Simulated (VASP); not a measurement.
CoPt (L1_0): the lattice constant c from VASP (plane waves, PAW) at several levels of theory. Static lattice. The measured value holds thermal and zero-point effects that the static calculation lacks.

| level | lattice constant c (Å) | error against measurement |
|---|---|---|
| LDA | 3.618 | -2.4 % |
| PBE | 3.731 | +0.6 % |
| PBEsol | 3.661 | -1.2 % |
| r2SCAN | 3.728 | +0.6 % |

Measured: 3.707 Å (as given by S Karoui et al., Journal of Physics Condensed Matter (2013), arXiv:1204.5845).

The cell of the LDA run:

```cif
data_CoPt
_chemical_formula_sum 'Co1 Pt1'
_space_group_name_H-M_alt 'P 1'
_space_group_IT_number 1
_cell_length_a 2.63692
_cell_length_b 2.63692
_cell_length_c 3.61839
_cell_angle_alpha 90.000
_cell_angle_beta 90.000
_cell_angle_gamma 90.000
loop_
_space_group_symop_operation_xyz
  'x, y, z'
loop_
_atom_site_label
_atom_site_type_symbol
_atom_site_fract_x
_atom_site_fract_y
_atom_site_fract_z
_atom_site_occupancy
Co1 Co 0.00000 0.00000 0.00000 1
Pt1 Pt 0.50000 0.50000 0.50000 1
```
Starting moments (μB, in the order of the record's atoms Co Pt): 1.7 0.4.

Only levels that ran to the end are used. Left out are those held back, those with too coarse a band path, GW runs whose mesh misses a band edge, hybrids' fits of cells that aren't cubic and levels without matching references; a question may draw on a part of the rest.

The compound is CoPt in the L1_0 structure.
